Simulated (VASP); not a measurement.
# SiAu3 (Fm-3m) in VASP: notebook

The runs below take SiAu3 through electrostatic potential, relaxation of the atoms, with TPSS, PBEsol+rVV10+U.

Everything below comes from runs of VASP 6.6.1. Logs are shortened: lines on timing, memory, paths and dates and some standing lists are left out, and cuts for length are marked.

## (1) The undisturbed crystal

Symmetry: Fm-3m, No. 225, cubic system. The conventional cell has a = 6.571 Å, b = 6.571 Å, c = 6.571 Å, α = 90.00°, β = 90.00°, γ = 90.00°. Around Au (site symmetry m-3m) lie 8 Au at 2.85 Å. Au (site symmetry -43m) has 4 Si at 2.85 Å and 4 Au at 2.85 Å as nearest neighbours. Si (site symmetry m-3m) is surrounded by 8 Au at 2.85 Å.

The cell comes from a database or a generator and needn't be the stable form of this composition.

## (2) Electrostatic potential, TPSS (cell strained at random at fixed volume)

The input, INCAR:

```
PREC = Accurate
ENCUT = 520
EDIFF = 1E-6
ISMEAR = 1
SIGMA = 0.2
LREAL = F
LASPH = T
NELM = 100
ALGO = Normal
ISIF = 2
LWAVE = F
LCHARG = T
METAGGA = TPSS
LMIXTAU = T
LVHAR = T
```

The input, KPOINTS:

```
regular mesh
0
Gamma
  7 7 7
```

The input, POSCAR:

```
SiAu3
1.0
    0.0008460000      3.3149680000      3.2594600000
    3.3792240000     -0.0529420000      3.3132490000
    3.2461410000      3.2356730000      0.0801410000
Au Si
3 1
Direct
    0.5000000000      0.5000000000      0.5000000000
    0.7500000000      0.7500000000      0.7500000000
    0.2500000000      0.2500000000      0.2500000000
    0.0000000000      0.0000000000      0.0000000000
```

Potentials or basis: VASP PAW PBE potentials, release 64 (Au, Si).

Run with:

```sh
cat potpaw_PBE.64/Au/POTCAR potpaw_PBE.64/Si/POTCAR > POTCAR
mpirun -np 1 vasp_std > vasp.out
```

OUTCAR:

```text
PREC = Accurate
   ENCUT = 520
   EDIFF = 1E-6
   ISMEAR = 1
   LREAL = F
   LASPH = T
   NELM = 100
   ISIF = 2
   METAGGA = TPSS

 ion  position               nearest neighbor table
   1  0.500  0.500  0.500-   3 2.76   2 2.76   3 2.85   2 2.85   2 2.85   3 2.85   2 2.92   3 2.92
                             4 3.25   4 3.25   4 3.30   4 3.30   4 3.31   4 3.31
   2  0.750  0.750  0.750-   1 2.76   4 2.76   1 2.85   4 2.85   1 2.85   4 2.85   4 2.92   1 2.92
                             3 3.25   3 3.25   3 3.30   3 3.30   3 3.31   3 3.31
   3  0.250  0.250  0.250-   4 2.76   1 2.76   4 2.85   1 2.85   1 2.85   4 2.85   1 2.92   4 2.92
                             2 3.25   2 3.25   2 3.30   2 3.30   2 3.31   2 3.31
   4  0.000  0.000  0.000-   2 2.76   3 2.76   2 2.85   3 2.85   2 2.85   3 2.85   3 2.92   2 2.92
                             1 3.25   1 3.25   1 3.30   1 3.30   1 3.31   1 3.31

  LATTYP: Found a triclinic cell.
 ALAT       =     4.7328191000
 B/A-ratio  =     1.4002631443
 C/A-ratio  =     0.9822873623
 COS(alpha) =     0.0001227663
 COS(beta)  =     0.4829726311
 COS(gamma) =     0.7280809287

  Lattice vectors:

 A1 = (   3.3792240000,  -0.0529420000,   3.3132490000)
 A2 = (   6.6245190000,  -0.1322370000,   0.1339300000)
 A3 = (   0.0008460000,   3.3149680000,   3.2594600000)

Analysis of symmetry for initial positions (statically):
=====================================================================
 Subroutine PRICEL returns:
 Original cell was already a primitive cell.

 Routine SETGRP: Setting up the symmetry group for a
 triclinic supercell.

 Subroutine GETGRP returns: Found  2 space group operations
 (whereof  2 operations were pure point group operations)
 out of a pool of  2 trial point group operations.

The static configuration has the point symmetry S_2 .

Analysis of symmetry for dynamics (positions and initial velocities):
=====================================================================
 Subroutine PRICEL returns:
 Original cell was already a primitive cell.

 Routine SETGRP: Setting up the symmetry group for a
 triclinic supercell.

 Subroutine GETGRP returns: Found  2 space group operations
 (whereof  2 operations were pure point group operations)
 out of a pool of  2 trial point group operations.

The dynamic configuration has the point symmetry S_2 .

 Subroutine INISYM returns: Found  2 space group operations
 (whereof  2 operations are pure point group operations),
 and found     1 'primitive' translations

----------------------------------------------------------------------------------------

                                     Primitive cell

  volume of cell :      70.9459

  direct lattice vectors                    reciprocal lattice vectors
     0.000846000  3.314968000  3.259460000    -0.151169221  0.147781087  0.156540751
     3.379224000 -0.052942000  3.313249000     0.144911616 -0.149136203  0.151638353
     3.246141000  3.235673000  0.080141000     0.157244889  0.155211870 -0.157895913

  length of vectors
     4.648988390  4.732819100  4.584041201     0.263052066  0.257361951  0.271565459

  position of ions in fractional coordinates (direct lattice)
     0.500000000  0.500000000  0.500000000
     0.750000000  0.750000000  0.750000000
     0.250000000  0.250000000  0.250000000
     0.000000000  0.000000000  0.000000000

  ion indices of the primitive-cell ions
   primitive index   ion index
                 1           1
                 2           2
                 3           3
                 4           4

----------------------------------------------------------------------------------------

 KPOINTS: regular mesh

Automatic generation of k-mesh.
 Grid dimensions read from file:
 generate k-points for:    7    7    7

 Generating k-lattice:

  Cartesian coordinates                     Fractional coordinates (reciprocal lattice)
    -0.021595603  0.021111584  0.022362964     0.142857143  0.000000000 -0.000000000
     0.020701659 -0.021305172  0.021662622     0.000000000  0.142857143 -0.000000000
     0.022463556  0.022173124 -0.022556559     0.000000000  0.000000000  0.142857143

  Length of vectors
     0.037578867  0.036765993  0.038795066

  Shift w.r.t. Gamma in fractional coordinates (k-lattice)
     0.000000000  0.000000000  0.000000000

 Subroutine IBZKPT returns following result:
 ===========================================

 Found    172 irreducible k-points:

 Following reciprocal coordinates:
            Coordinates               Weight
  0.000000  0.000000  0.000000      1.000000
  0.142857 -0.000000  0.000000      2.000000
  0.285714  0.000000  0.000000      2.000000
  0.428571  0.000000 -0.000000      2.000000
 -0.000000  0.142857  0.000000      2.000000
  0.142857  0.142857  0.000000      2.000000
[... 16 lines left out ...]
 -0.428571  0.428571 -0.000000      2.000000
 -0.285714  0.428571 -0.000000      2.000000
 [... further k-points ...]
   k-points           NKPTS =    172   k-points in BZ     NKDIM =    172   number of bands    NBANDS=     22
   number of dos      NEDOS =    301   number of ions     NIONS =      4
   total plane-waves  NPLWV =  46656
   dimension x,y,z NGX =    36 NGY =   36 NGZ =   36
   dimension x,y,z NGXF=    72 NGYF=   72 NGZF=   72
   ions per type =               3   1
   NGX,Y,Z   is equivalent  to a cutoff of  12.87, 12.65, 13.06 a.u.
   NGXF,Y,Z  is equivalent  to a cutoff of  25.75, 25.29, 26.11 a.u.
 SYSTEM =  unknown system
   PREC   = accura    normal or accurate (medium, high low for compatibility)
   ISTART =      0    job   : 0-new  1-cont  2-samecut
   ICHARG =      2    charge: 1-file 2-atom 10-const
   ISPIN  =      1    spin polarized calculation?
   LNONCOLLINEAR =      F non collinear calculations
   LSORBIT =      F    spin-orbit coupling
   LASPH  =      T    aspherical Exc in radial PAW
   ENCUT  =  520.0 eV  38.22 Ry    6.18 a.u.   8.64  8.80  8.52*2*pi/ulx,y,z
   NELM   =    100;   NELMIN=  2; NELMDL= -5     # of ELM steps
   EDIFF  = 0.1E-05   stopping-criterion for ELM
   LREAL  =      F    real-space projection
   EDIFFG = 0.1E-04   stopping-criterion for IOM
   NSW    =      0    number of steps for IOM
   IBRION =     -1    ionic relax: 0-MD 1-quasi-New 2-CG
   NFREE  =      0    steps in history (QN), initial steepest desc. (CG)
[... 17 lines left out ...]
  Thomas-Fermi vector in A             =   2.447769
   LORBIT       =      0    0 simple, 1 ext, 2 COOP (PROOUT), +10 PAW based schemes
   METAGGA = TPSS    functional components
   LHFCALC =     F    Hartree Fock is set to
   AEXX    =    0.0000 exact exchange contribution
   IVDW    =     0    specifies the selected vdW correction
   LEPSILON=     F    determine dielectric tensor
   LRPA    =     F    only Hartree local field effects (RPA)
 non-spin polarized calculation
 Methfessel and Paxton  Order N= 1 SIGMA  =   0.20
  energy-cutoff  :      520.00
  volume of cell :       70.95
 maximum number of plane-waves:      1930
   NGX = 17   NGY = 17   NGZ = 17

 number of electron      36.9999999 magnetization

 Free energy of the ion-electron system (eV)
  ---------------------------------------------------
  ext. energy  EPLUGINS =         0.00000000
  ---------------------------------------------------
  free energy    TOTEN  =       -19.75517937 eV

  energy without entropy =      -19.75598630  energy(sigma->0) =      -19.75544835

 E-fermi :   8.8961     XC(G=0): -12.1692

 val. band max:        8.8799124580   @ k =  -0.2857   0.0000   0.2857
 cond. band min:       8.9231196223   @ k =  -0.1429   0.1429   0.0000
 fundamental gap:      0.0432071644
 Fermi energy:         8.8961445413

 k-point     1 :       0.0000    0.0000    0.0000
  band No.  band energies     occupation
      1      -2.1189      2.00000
      2       2.4696      2.00000
      3       2.4797      2.00000
      4       2.7183      2.00000
      5       2.7257      2.00000
      6       2.7549      2.00000
[... 14 lines left out ...]
     21      11.5474     -0.00000
     22      12.5832     -0.00000

 k-point     2 :       0.1429   -0.0000    0.0000
  band No.  band energies     occupation
      1      -1.8893      2.00000
      2       2.4412      2.00000
      3       2.4543      2.00000
      4       2.4908      2.00000
      5       2.8807      2.00000
      6       2.9112      2.00000
[... 14 lines left out ...]
     21      11.0407     -0.00000
     22      12.5852     -0.00000

 k-point     3 :       0.2857    0.0000    0.0000
  band No.  band energies     occupation
      1      -1.2509      2.00000
      2       2.0612      2.00000
      3       2.4986      2.00000
      4       2.5596      2.00000
      5       3.0580      2.00000
      6       3.1319      2.00000
[... 14 lines left out ...]
     21      11.3795     -0.00000
     22      12.2432     -0.00000

 k-point     4 :       0.4286    0.0000   -0.0000
  band No.  band energies     occupation
      1      -0.4310      2.00000
      2       1.3878      2.00000
      3       2.6249      2.00000
      4       2.7206      2.00000
      5       3.0536      2.00000
      6       3.1399      2.00000
[... 14 lines left out ...]
     21      11.8223     -0.00000
     22      11.8402     -0.00000

 k-point     5 :      -0.0000    0.1429    0.0000
  band No.  band energies     occupation
      1      -1.9012      2.00000
      2       2.4441      2.00000
      3       2.4670      2.00000
      4       2.5117      2.00000
      5       2.8608      2.00000
      6       2.8896      2.00000
[... 14 lines left out ...]
     21      11.1585     -0.00000
     22      12.7152     -0.00000

 k-point     6 :       0.1429    0.1429    0.0000
  band No.  band energies     occupation
      1      -1.8029      2.00000
      2       2.1122      2.00000
      3       2.6031      2.00000
      4       2.7582      2.00000
      5       2.8401      2.00000
      6       2.8561      2.00000
[... 14 lines left out ...]
     21      10.7516     -0.00000
     22      12.4055     -0.00000

 k-point     7 :       0.2857    0.1429    0.0000
  band No.  band energies     occupation
      1      -1.2838      2.00000
      2       1.7850      2.00000
      3       2.6786      2.00000
      4       2.7791      2.00000
      5       2.9290      2.00000
      6       3.1026      2.00000
[... 324 lines left out ...]
      6       3.0753      2.00000
[... 14 lines left out ...]
     21      11.8009     -0.00000
     22      12.6382     -0.00000

 k-point    21 :       0.2857    0.4286    0.0000
  band No.  band energies     occupation
      1      -0.4130      2.00000
      2       1.3728      2.00000
      3       2.4305      2.00000
      4       2.9770      2.00000
      5       3.0748      2.00000
      6       3.1921      2.00000
[... 14 lines left out ...]
     21      10.7149     -0.00000
     22      13.5459      0.00000

 k-point    22 :       0.4286    0.4286    0.0000
  band No.  band energies     occupation
      1      -0.1353      2.00000
      2       1.4723      2.00000
      3       2.2565      2.00000
      4       2.8841      2.00000
      5       3.0833      2.00000
      6       3.2644      2.00000
[... 14 lines left out ...]
     21      10.0161     -0.00000
     22      14.6415      0.00000

 k-point    23 :      -0.4286    0.4286   -0.0000
  band No.  band energies     occupation
      1      -0.0285      2.00000
      2       1.7945      2.00000
      3       2.1276      2.00000
      4       2.6125      2.00000
      5       3.0927      2.00000
      6       3.4006      2.00000
[... 14 lines left out ...]
     21      10.4893     -0.00000
     22      14.4390      0.00000

 k-point    24 :      -0.2857    0.4286   -0.0000
  band No.  band energies     occupation
      1      -0.1114      2.00000
      2       1.6509      2.00000
      3       2.2211      2.00000
      4       2.8200      2.00000
      5       3.0374      2.00000
      6       3.1866      2.00000
[... 14 lines left out ...]
     21      12.3412     -0.00000
     22      13.2305      0.00000

 [... further k-points ...]
[... 5 lines left out ...]
  --------------------------------------------------------------------------------------
  -------------------------------------------------------------------------------------
  Total       -1.8682190     -1.8475329     -1.8554864      0.8084476     -0.3426211     -0.7851404
  in kB      -42.1901618    -41.7230063    -41.9026200     18.2572472     -7.7374438    -17.7308984
  external PRESSURE =     -41.9385960 kB  Pullay stress =       0.0000000 kB

 VOLUME and BASIS-vectors are now :
 -----------------------------------------------------------------------------
  energy-cutoff  :      520.00
  volume of cell :       70.95
      direct lattice vectors                 reciprocal lattice vectors
     0.000846000  3.314968000  3.259460000    -0.151169221  0.147781087  0.156540751
     3.379224000 -0.052942000  3.313249000     0.144911616 -0.149136203  0.151638353
     3.246141000  3.235673000  0.080141000     0.157244889  0.155211870 -0.157895913

 POSITION                                       TOTAL-FORCE (eV/Angst)
 -----------------------------------------------------------------------------------
      3.31311      3.24885      3.32642        -0.000000     -0.000000     -0.000000
      4.96966      4.87327      4.98964        -0.083195     -0.225693      0.226420
      1.65655      1.62442      1.66321         0.083195      0.225693     -0.226420
      0.00000      0.00000      0.00000        -0.000000      0.000000     -0.000000
 -----------------------------------------------------------------------------------
    total drift:                                0.000000      0.000000      0.000000

  FREE ENERGIE OF THE ION-ELECTRON SYSTEM (eV)
  ---------------------------------------------------
  free  energy   TOTEN  =       -19.7551793728 eV

  energy  without entropy=      -19.7559862981  energy(sigma->0) =      -19.75544835
```

It took 7.9 min on 1 thread of Intel Xeon 6975P-C (Granite Rapids), shared host; peak memory 0.39 GiB.

Results:

```yaml
Free_energy: -19.7552 eV
Pressure: -4.2 GPa
Largest_force: 0.330 eV/Å
Band_gap_on_the_k_mesh: none (metal or under the smearing width)
```

Forces in eV/Å, atoms in the order of the input:
```
Au   0.000  0.000  0.000
Au  -0.083 -0.226  0.226
Au   0.083  0.226 -0.226
Si   0.000  0.000  0.000
```

Stress tensor (GPa, compression positive):
```
-4.22  1.83 -1.77
 1.83 -4.17 -0.77
-1.77 -0.77 -4.19
```

Caveat: the PAW data sets were made with another functional, which shifts forces and pressure a little. Spin-orbit coupling is left out, which matters for the levels of Au.

## (3) Relaxation of the atoms, PBEsol+rVV10+U (atoms moved at random, drawn with an rms of 0.02 Å)

The input, INCAR:

```
PREC = Accurate
ENCUT = 550
EDIFF = 1E-6
ISMEAR = 1
SIGMA = 0.2
LREAL = False
LASPH = True
NELM = 80
ALGO = Fast
ISIF = 2
LWAVE = False
LCHARG = False
LMAXMIX = 4
LDAU = True
LDAUTYPE = 1
LDAUL = 2 -1
LDAUU = 2 0
LDAUJ = 0.9 0
LDAUPRINT = 1
GGA = PS
LUSE_VDW = True
IVDW_NL = 2
BPARAM = 20.0
CPARAM = 0.0093
IBRION = 2
NSW = 60
EDIFFG = -0.01
```

The input, SiAu3.cif:

```cif
data_SiAu3
_cell_length_a 4.64672959
_cell_length_b 4.64672959
_cell_length_c 4.64672959
_cell_angle_alpha 60.00000000
_cell_angle_beta 60.00000000
_cell_angle_gamma 60.00000000
_space_group_name_H-M_alt 'P1'
_space_group_name_Hall 'P 1'
_space_group_IT_number 1
loop_
_space_group_symop_operation_xyz
'x,y,z'
loop_
_atom_site_label
_atom_site_type_symbol
_atom_site_symmetry_multiplicity
_atom_site_Wyckoff_symbol
_atom_site_fract_x
_atom_site_fract_y
_atom_site_fract_z
_atom_site_occupancy
Au1 Au 1 a 0.4968100000 0.5018620000 0.5012770000 1
Au2 Au 1 a 0.7475660000 0.7461440000 0.7533400000 1
Au3 Au 1 a 0.2449580000 0.2489920000 0.2528200000 1
Si1 Si 1 a 0.9975170000 0.0002430000 0.9962840000 1
```

KPOINTS is that of step 2.

The input, POSCAR:

```
Au Si
 1.0000000000000000
     4.6467295899999996    0.0000000000000000    0.0000000000000000
     2.3233647950000003    4.0241858694568489    0.0000000000000000
     2.3233647950000003    1.3413952898189498    3.7940388227306934
 Au  Si 
   3   1
Cartesian
  4.6391995646994042  2.6919965755119275  1.9018643989419737
  6.9575853889437207  4.0131488690122188  2.8582012067159410
  2.3041459214157607  1.3411216451798265  0.9592088951627739
  6.9504875094949945  1.3373885420882605  3.7799401744654264
```

Potentials or basis: VASP PAW PBE potentials, release 64 (Au_GW, Si_GW).

Run with:

```sh
ase convert -i cif -o vasp SiAu3.cif POSCAR
cat potpaw_PBE.64/Au_GW/POTCAR potpaw_PBE.64/Si_GW/POTCAR > POTCAR
mpirun -np 1 vasp_std > vasp.out
```

Run time: 18 min. Hardware: 1 thread of Intel Xeon 6975P-C (Granite Rapids), shared host; peak memory 0.63 GiB.

It converged, with:

* Free energy: -15.1424 eV
* Energy gained by relaxing: 0.2 meV/atom
* Ionic steps: 7
* Pressure after relaxing: -9.6 GPa
* Largest force after relaxing: 0.010 eV/Å
* Band gap on the k mesh: none (metal or under the smearing width)

Forces in eV/Å, atoms in the order of the input:
```
Au   0.002  0.002  0.000
Au  -0.005  0.006  0.001
Au   0.003 -0.008  0.005
Si   0.000  0.001 -0.006
```

Step by step:
```csv
step,energy change (eV),largest force (eV/Å),pressure (GPa)
1,0.0000,0.0845,-9.60
2,-0.0005,0.0739,-9.62
3,-0.0009,0.0230,-9.62
4,-0.0009,0.0391,-9.63
5,-0.0008,0.0200,-9.63
6,-0.0009,0.0153,-9.63
7,-0.0009,0.0099,-9.63
```

Final structure:
```yaml
crystal:
  lattice:
    - [4.64673, 0.00000, 0.00000]
    - [2.32336, 4.02419, 0.00000]
    - [2.32336, 1.34140, 3.79404]
  atoms:
    - { symbol: Au, position: [0.49636, 0.49893, 0.50262] }
    - { symbol: Au, position: [0.74700, 0.74840, 0.75266] }
    - { symbol: Au, position: [0.24592, 0.24966, 0.25235] }
    - { symbol: Si, position: [0.99756, 0.00025, 0.99609] }
```

Levels at points of the mesh, in eV from the Fermi level:
```tsv
k point	band 17	band 18	band 19	band 20	band 21	band 22
(0.00, 0.00, 0.00)	-1.87	1.75	1.75	1.76	2.49	4.02
```

Eigenvalues of the final occupation matrices:
```tsv
site	spin	trace	eigenvalues
site 1 d	1	4.60	0.91 0.91 0.91 0.93 0.93
site 1 d	2	4.60	0.91 0.91 0.91 0.93 0.93
site 2 d	1	4.56	0.90 0.90 0.90 0.93 0.93
site 2 d	2	4.56	0.90 0.90 0.90 0.93 0.93
site 3 d	1	4.56	0.90 0.90 0.90 0.93 0.93
site 3 d	2	4.56	0.90 0.90 0.90 0.93 0.93
```

Caveat: the PAW data sets were made with another functional, which shifts forces and pressure a little; U without spin polarisation on a metal has little footing; pairwise dispersion overbinds metals, which lowers pressure and volume; the U is typed as a test and isn't derived for this compound. The run has no spin-orbit coupling, so splittings on Au are missing.

## (4) For comparison

An earlier run on the cell as given: functional PBE; potentials or basis VASP PAW PBE potentials, release 64 (Au, Si); cutoff 520 eV; k mesh 7 × 7 × 7; occupations fermi-dirac, width 0.05 eV; no spin polarisation.

- Pressure: -1.3 GPa
- Band gap on the k mesh: none (metal or under the smearing width)

## (5) The runs side by side

| task | level | potentials or basis | U | cell | cutoff (eV) | smearing | LDAUTYPE | hund's J | gap on the mesh (eV) | pressure (GPa) | largest force (eV/Å) |
| --- | --- | --- | --- | --- | --- | --- | --- | --- | --- | --- | --- |
| electrostatic potential | TPSS | VASP PAW PBE potentials, release 64 (Au, Si) | - | cell strained at random at fixed volume | 520 | methfessel-paxton 0.2 eV | - | - | none | -4.2 | 0.33 |
| relaxation of the atoms | PBEsol+rVV10+U | VASP PAW PBE potentials, release 64 (Au_GW, Si_GW) | Au d U = 2 eV, J = 0.9 eV | atoms relaxed from: atoms moved at random, drawn with an rms of 0.02 Å | 550 | methfessel-paxton 0.2 eV | 1 | 0.9 | none | -9.6 | 0.01 |
| single point | PBE | VASP PAW PBE potentials, release 64 (Au, Si) | - | as given | 520 | fermi-dirac 0.05 eV | - | - | none | -1.3 | - |

Alike in all rows: no spin polarisation; k mesh 7 × 7 × 7.

Caveats: the PAW data sets were made with another functional, which shifts forces and pressure a little (some runs); U without spin polarisation on a metal has little footing (some runs); pairwise dispersion overbinds metals, which lowers pressure and volume (some runs); the U is typed as a test and isn't derived for this compound (some runs).

Absolute energies hang on the potentials; compare differences alone.
